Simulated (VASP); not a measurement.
# Relaxed cell of TiSb2: a test of cutoff and mesh, part 2 of 2

How far does the relaxed cell of TiSb2 depend on cutoff and k mesh? The starting structure is a measured crystal structure from the Crystallography Open Database. The first relaxation on each setting starts from this cell expanded by 3 % in volume.

VASP 6.6.1.

Results so far: reference 20.97 Å³ an atom; a cutoff of 270 eV 20.90 Å³ an atom.

## 4. Relaxation with a 4×4×4 mesh

Level of this step: PBEsol; plane waves and PAW (Sb, Ti_sv) (VASP).

Against step 2 the input has a 4×4×4 mesh. This run starts from the cell of an earlier relaxation, which isn't shown; the restart sets up the plane waves anew.

File INCAR:

```
SYSTEM = TiSb2
PREC = Accurate
ENCUT = 450
EDIFF = 1E-06
NELM = 100
ISMEAR = 1
SIGMA = 0.15
LREAL = .FALSE.
ALGO = Normal
GGA = PS
NBANDS = 28
LASPH = .TRUE.
LORBIT = 11
LWAVE = .FALSE.
LCHARG = .FALSE.
KPAR = 8
IBRION = 2
NSW = 50
ISIF = 3
EDIFFG = -0.006
```

File POSCAR:

```
TiSb2
1.0
   -3.3191291658      3.3191291658      2.8590061026
    3.3191291658     -3.3191291658      2.8590061026
    3.3191291658      3.3191291658     -2.8590061026
Sb Ti
4 2
Direct
    0.8473226020      0.6526773980      0.5000000000
    0.3473226020      0.8473226020      0.1946452040
    0.1526773980      0.3473226020      0.5000000000
    0.6526773980      0.1526773980      0.8053547960
    0.7500000000      0.7500000000      0.0000000000
    0.2500000000      0.2500000000      0.0000000000
```

File KPOINTS:

```
Automatic mesh
0
Gamma
4 4 4
0 0 0
```

Potentials, in the order of the species: Sb and Ti_sv (PBE family, release 64).

Run with:

```bash
$ mpirun -np 8 vasp_std
```

Log:

```text
[... set-up lines as in an earlier step ...]
 entering main loop
       N       E                     dE             d eps       ncg     rms          rms(c)
DAV:   1     0.397522532100E+03    0.39752E+03   -0.18064E+04   728   0.137E+03
DAV:   2     0.111172070236E+02   -0.38641E+03   -0.37832E+03   772   0.399E+02
DAV:   3    -0.356553906567E+02   -0.46773E+02   -0.45833E+02  1232   0.121E+02
DAV:   4    -0.400166664925E+02   -0.43613E+01   -0.43366E+01  1128   0.321E+01
[...]
DAV:  12    -0.377161437161E+02    0.14990E-04   -0.18958E-04  1044   0.871E-02    0.791E-03
DAV:  13    -0.377161426819E+02    0.10342E-05   -0.86117E-06   992   0.176E-02    0.289E-03
DAV:  14    -0.377161428193E+02   -0.13734E-06   -0.51863E-07   508   0.488E-03
   1 F= -.37716143E+02 E0= -.37718331E+02  d E =-.377161E+02
[...]
reached required accuracy - stopping structural energy minimisation
```

The job ended after 12 s (8 MPI ranks of Intel Xeon 6975P-C (Granite Rapids), shared host; peak memory 2.1 GiB).

Parts of OUTCAR (step 4):

```text
  Total       -0.0141521     -0.0141521     -0.0138460      0.0000000      0.0000000     -0.0000000
  in kB       -0.1799732     -0.1799732     -0.1760800      0.0000000      0.0000000     -0.0000000
  external PRESSURE =      -0.1786755 kB  Pullay stress =       0.0000000 kB

 POSITION                                       TOTAL-FORCE (eV/Angst)
 -----------------------------------------------------------------------------------
      1.01351      2.30562      2.85901         0.001156     -0.001156     -0.000000
      2.30562     -1.01351      2.85901        -0.001156     -0.001156      0.000000
      2.30562      1.01351      0.00000        -0.001156      0.001156     -0.000000
      1.01351      4.33264      0.00000         0.001156      0.001156     -0.000000
      0.00000      0.00000      4.28851        -0.000000     -0.000000     -0.000000
      0.00000      0.00000      1.42950         0.000000     -0.000000     -0.000000
 -----------------------------------------------------------------------------------
    total drift:                               -0.000000     -0.000000      0.000000

  FREE ENERGIE OF THE ION-ELECTRON SYSTEM (eV)
  ---------------------------------------------------
  free  energy   TOTEN  =       -37.7161428193 eV

  energy  without entropy=      -37.7227073004  energy(sigma->0) =      -37.71833098

[... 1 part as in an earlier step ...]

[... 3 further parts left out ...]
[key lines of the parts left out:]
E-fermi :   9.9221
```

With a 4×4×4 mesh the cell ends at 20.998 Å³ an atom, +0.15 % from the reference.

## 5. Relaxation with a cutoff of 600 eV

Against step 2 the input has ENCUT = 600. This run starts from the cell of an earlier relaxation, which isn't shown; the restart sets up the plane waves anew.

Edit INCAR of step 4 so:

```diff
@@ -2,3 +2,3 @@
 PREC = Accurate
-ENCUT = 450
+ENCUT = 600
 EDIFF = 1E-06
```

File POSCAR:

```
TiSb2
1.0
   -3.3186349787      3.3186349787      2.8578228910
    3.3186349787     -3.3186349787      2.8578228910
    3.3186349787      3.3186349787     -2.8578228910
Sb Ti
4 2
Direct
    0.8469124957      0.6530875043      0.5000000000
    0.3469124957      0.8469124957      0.1938249914
    0.1530875043      0.3469124957      0.5000000000
    0.6530875043      0.1530875043      0.8061750086
    0.7500000000      0.7500000000      0.0000000000
    0.2500000000      0.2500000000      0.0000000000
```

File KPOINTS:

```
Automatic mesh
0
Gamma
8 8 8
0 0 0
```

Run with:

```bash
$ mpirun -np 8 vasp_std
```

Log:

```text
[... set-up lines as in an earlier step ...]
 entering main loop
       N       E                     dE             d eps       ncg     rms          rms(c)
DAV:   1     0.464586821984E+03    0.46459E+03   -0.21044E+04  3304   0.169E+03
DAV:   2     0.179045691737E+02   -0.44668E+03   -0.43711E+03  3476   0.454E+02
DAV:   3    -0.350073214898E+02   -0.52912E+02   -0.51837E+02  5464   0.133E+02
DAV:   4    -0.400159972342E+02   -0.50087E+01   -0.49780E+01  5224   0.357E+01
[...]
DAV:  11    -0.377358940524E+02    0.13665E-03   -0.16440E-03  4528   0.317E-01    0.546E-02
DAV:  12    -0.377358816636E+02    0.12389E-04   -0.16438E-04  4924   0.766E-02    0.611E-03
DAV:  13    -0.377358809386E+02    0.72497E-06   -0.52415E-06  3988   0.185E-02
   1 F= -.37735881E+02 E0= -.37736712E+02  d E =-.377359E+02
[...]
reached required accuracy - stopping structural energy minimisation
```

The job ended after 42 s (8 MPI ranks; peak memory 3.8 GiB).

From OUTCAR (step 5):

```text
  Total        0.0090211      0.0090211     -0.0245473      0.0000000      0.0000000      0.0000000
  in kB        0.1148042      0.1148042     -0.3123925      0.0000000      0.0000000      0.0000000
  external PRESSURE =      -0.0275947 kB  Pullay stress =       0.0000000 kB

 POSITION                                       TOTAL-FORCE (eV/Angst)
 -----------------------------------------------------------------------------------
      1.01608      2.30255      2.85782        -0.001096      0.001096     -0.000000
      2.30255     -1.01608      2.85782         0.001096      0.001096      0.000000
      2.30255      1.01608      0.00000         0.001096     -0.001096      0.000000
      1.01608      4.33472     -0.00000        -0.001096     -0.001096      0.000000
      0.00000      0.00000      4.28673         0.000000      0.000000      0.000000
      0.00000      0.00000      1.42891         0.000000      0.000000      0.000000
 -----------------------------------------------------------------------------------
    total drift:                               -0.000000      0.000000     -0.000000

  FREE ENERGIE OF THE ION-ELECTRON SYSTEM (eV)
  ---------------------------------------------------
  free  energy   TOTEN  =       -37.7358809386 eV

  energy  without entropy=      -37.7383736513  energy(sigma->0) =      -37.73671184

[... 2 parts as in an earlier step ...]

[... 2 further parts left out ...]
[key lines of the parts left out:]
E-fermi :   9.9393
```

With a cutoff of 600 eV the cell ends at 20.983 Å³ an atom, +0.08 % from the reference.

## 6. Relaxation with a 10×10×10 mesh

Against step 2 the input has a 10×10×10 mesh. This run starts from the cell of an earlier relaxation, which isn't shown; the restart sets up the plane waves anew.

Edit INCAR of step 5 so:

```diff
@@ -2,3 +2,3 @@
 PREC = Accurate
-ENCUT = 600
+ENCUT = 450
 EDIFF = 1E-06
```

File POSCAR:

```
TiSb2
1.0
   -3.3190633176      3.3190633176      2.8551854903
    3.3190633176     -3.3190633176      2.8551854903
    3.3190633176      3.3190633176     -2.8551854903
Sb Ti
4 2
Direct
    0.8469219944      0.6530780056      0.5000000000
    0.3469219944      0.8469219944      0.1938439888
    0.1530780056      0.3469219944      0.5000000000
    0.6530780056      0.1530780056      0.8061560112
    0.7500000000      0.7500000000      0.0000000000
    0.2500000000      0.2500000000      0.0000000000
```

File KPOINTS:

```
Automatic mesh
0
Gamma
10 10 10
0 0 0
```

Run with:

```bash
$ mpirun -np 8 vasp_std
```

Log:

```text
[... set-up lines as in an earlier step ...]
 entering main loop
       N       E                     dE             d eps       ncg     rms          rms(c)
DAV:   1     0.408218662119E+03    0.40822E+03   -0.18075E+04  5736   0.138E+03
DAV:   2     0.125513259173E+02   -0.39567E+03   -0.38663E+03  6068   0.403E+02
DAV:   3    -0.354557473377E+02   -0.48007E+02   -0.47053E+02  9440   0.123E+02
DAV:   4    -0.400250887380E+02   -0.45693E+01   -0.45453E+01  9004   0.329E+01
[...]
DAV:  11    -0.377352754275E+02    0.11439E-03   -0.14524E-03  7940   0.296E-01    0.548E-02
DAV:  12    -0.377352641026E+02    0.11325E-04   -0.14094E-04  8284   0.722E-02    0.619E-03
DAV:  13    -0.377352633345E+02    0.76807E-06   -0.47942E-06  7140   0.162E-02
   1 F= -.37735263E+02 E0= -.37737204E+02  d E =-.377353E+02
[...]
reached required accuracy - stopping structural energy minimisation
```

Run time: 37 s. Hardware: 8 MPI ranks; peak memory 3.4 GiB.

Parts of OUTCAR (step 6):

```text
  Total       -0.0055897     -0.0055897     -0.0219295      0.0000000      0.0000000      0.0000000
  in kB       -0.0711830     -0.0711830     -0.2792639      0.0000000      0.0000000      0.0000000
  external PRESSURE =      -0.1405433 kB  Pullay stress =       0.0000000 kB

 POSITION                                       TOTAL-FORCE (eV/Angst)
 -----------------------------------------------------------------------------------
      1.01615      2.30291      2.85519        -0.002718      0.002718      0.000000
      2.30291     -1.01615      2.85519         0.002718      0.002718      0.000000
      2.30291      1.01615      0.00000         0.002718     -0.002718      0.000000
      1.01615      4.33521      0.00000        -0.002718     -0.002718     -0.000000
      0.00000      0.00000      4.28278         0.000000     -0.000000      0.000000
      0.00000      0.00000      1.42759        -0.000000     -0.000000      0.000000
 -----------------------------------------------------------------------------------
    total drift:                               -0.000000     -0.000000      0.000000

  FREE ENERGIE OF THE ION-ELECTRON SYSTEM (eV)
  ---------------------------------------------------
  free  energy   TOTEN  =       -37.7352633345 eV

  energy  without entropy=      -37.7410843395  energy(sigma->0) =      -37.73720367

[... 1 part as in an earlier step ...]

[... 3 further parts left out ...]
[key lines of the parts left out:]
E-fermi :   9.9322
```

With a 10×10×10 mesh the cell ends at 20.969 Å³ an atom, +0.01 % from the reference.

## 7. All runs side by side

```
               run  volume (Å³/atom)  change (%)  pressure left (GPa)  core minutes
         reference            20.966           -                 0.02          17.3
a cutoff of 270 eV            20.904        -0.3                  0.0          15.1
      a 4×4×4 mesh            20.998        0.15                -0.02          10.9
a cutoff of 600 eV            20.983        0.08                  0.0          41.1
   a 10×10×10 mesh            20.969        0.01                -0.01          25.9
```

Core minutes are wall time times ranks, summed over the relaxations behind a row (those for a bulk modulus apart), on shared hosts.

## 8. Summary of results

```json
{
 "volume of the reference": "20.97 Å³/atom",
 "volume against the reference, a cutoff of 270 eV": "-0.30 %",
 "volume against the reference, a 4×4×4 mesh": "+0.15 %",
 "volume against the reference, a cutoff of 600 eV": "+0.08 %",
 "volume against the reference, a 10×10×10 mesh": "+0.01 %"
}
```

What this shows: The volume moves most with a cutoff of 270 eV: -0.30 % against the reference (450 eV, 8×8×8 mesh). On finer settings it changes by +0.08 % with a cutoff of 600 eV and +0.01 % with a 10×10×10 mesh. The relaxations stop with up to 0.02 GPa left, which at a bulk modulus of 50 GPa, to name a scale, is 0.04 % of the volume, and more along a soft axis. A cell that shrinks at the lower cutoff is the usual mark of Pulay stress, the error that a plane-wave basis makes when it is kept while the volume changes. Further runs on this material are not shown.

[Lines on the potential files, build, host, timing and source positions are cut from VASP's logs without a mark.]

[Logs are printed without paths, hosts, clocks, repeated set-up lines and the standing remarks that a program may print on its own settings, such as how far it seeks lower states.]

[Hosts, paths, dates, database ids (printed as entryN), source tags and the programs' standing remarks are cut or masked in the printed files.]
